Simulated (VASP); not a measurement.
Wanted: the native input for a VASP 6.6.1 run.

- Task: single point
- Functional: PBEsol
- Potentials or basis: VASP PAW PBE potentials, release 64 (Ti_sv, Au)
- Cutoff: 520 eV
- k mesh: 10 × 10 × 10
- Occupations: fermi-dirac, width 0.05 eV
- Spin: collinear spin, zero start
- Starting moments: [0.0, 0.0] μB
- Fixed moment: 0 μB
- Dipole correction: no
- Further INCAR settings: ALGO = Normal; EDIFF = 1e-07; NBANDS = 22

The structure of TiAu lies in POSCAR:

```
TiAu
1.0
    3.2540000000      0.0000000000      0.0000000000
    0.0000000000      3.2540000000      0.0000000000
    0.0000000000      0.0000000000      3.2540000000
Ti Au
1 1
Direct
    0.5000000000      0.5000000000      0.5000000000
    0.0000000000      0.0000000000      0.0000000000
```

These files were run (other wordings do the same):

INCAR

```
ALGO = Normal
EDIFF = 1E-7
ENCUT = 520
GGA = PS
ISIF = 2
ISMEAR = -1
ISPIN = 2
LASPH = True
LCHARG = False
LMAXMIX = 4
LORBIT = 11
LREAL = False
LWAVE = False
MAGMOM = 0 0
NBANDS = 22
NELM = 150
NUPDOWN = 0.0
PREC = Accurate
SIGMA = 0.05
```

KPOINTS

```
k-points
0
Gamma
  10 10 10
```

Potentials or basis: VASP PAW PBE potentials, release 64 (Ti_sv, Au).

Run with:

```sh
$ cat potpaw_PBE.64/Ti_sv/POTCAR potpaw_PBE.64/Au/POTCAR > POTCAR
$ mpirun -np 1 vasp_std > vasp.out
```

It gave:

| Item | Value |
| --- | --- |
| Pressure | -5.1 GPa |
| Net moment | 0.00 μB per cell |
| Valence electrons inside the program's atomic spheres | Ti 10.11; Au 9.78 |

Caveat: the cell stands under tension; the PAW data sets were made with another functional, which shifts forces and pressure a little; the total moment is fixed, so each spin has its own Fermi level.

Wall time 38 s on 1 thread of AMD EPYC 9R45 96-Core Processor (Zen 5), on a shared host, peak memory 0.17 GiB.
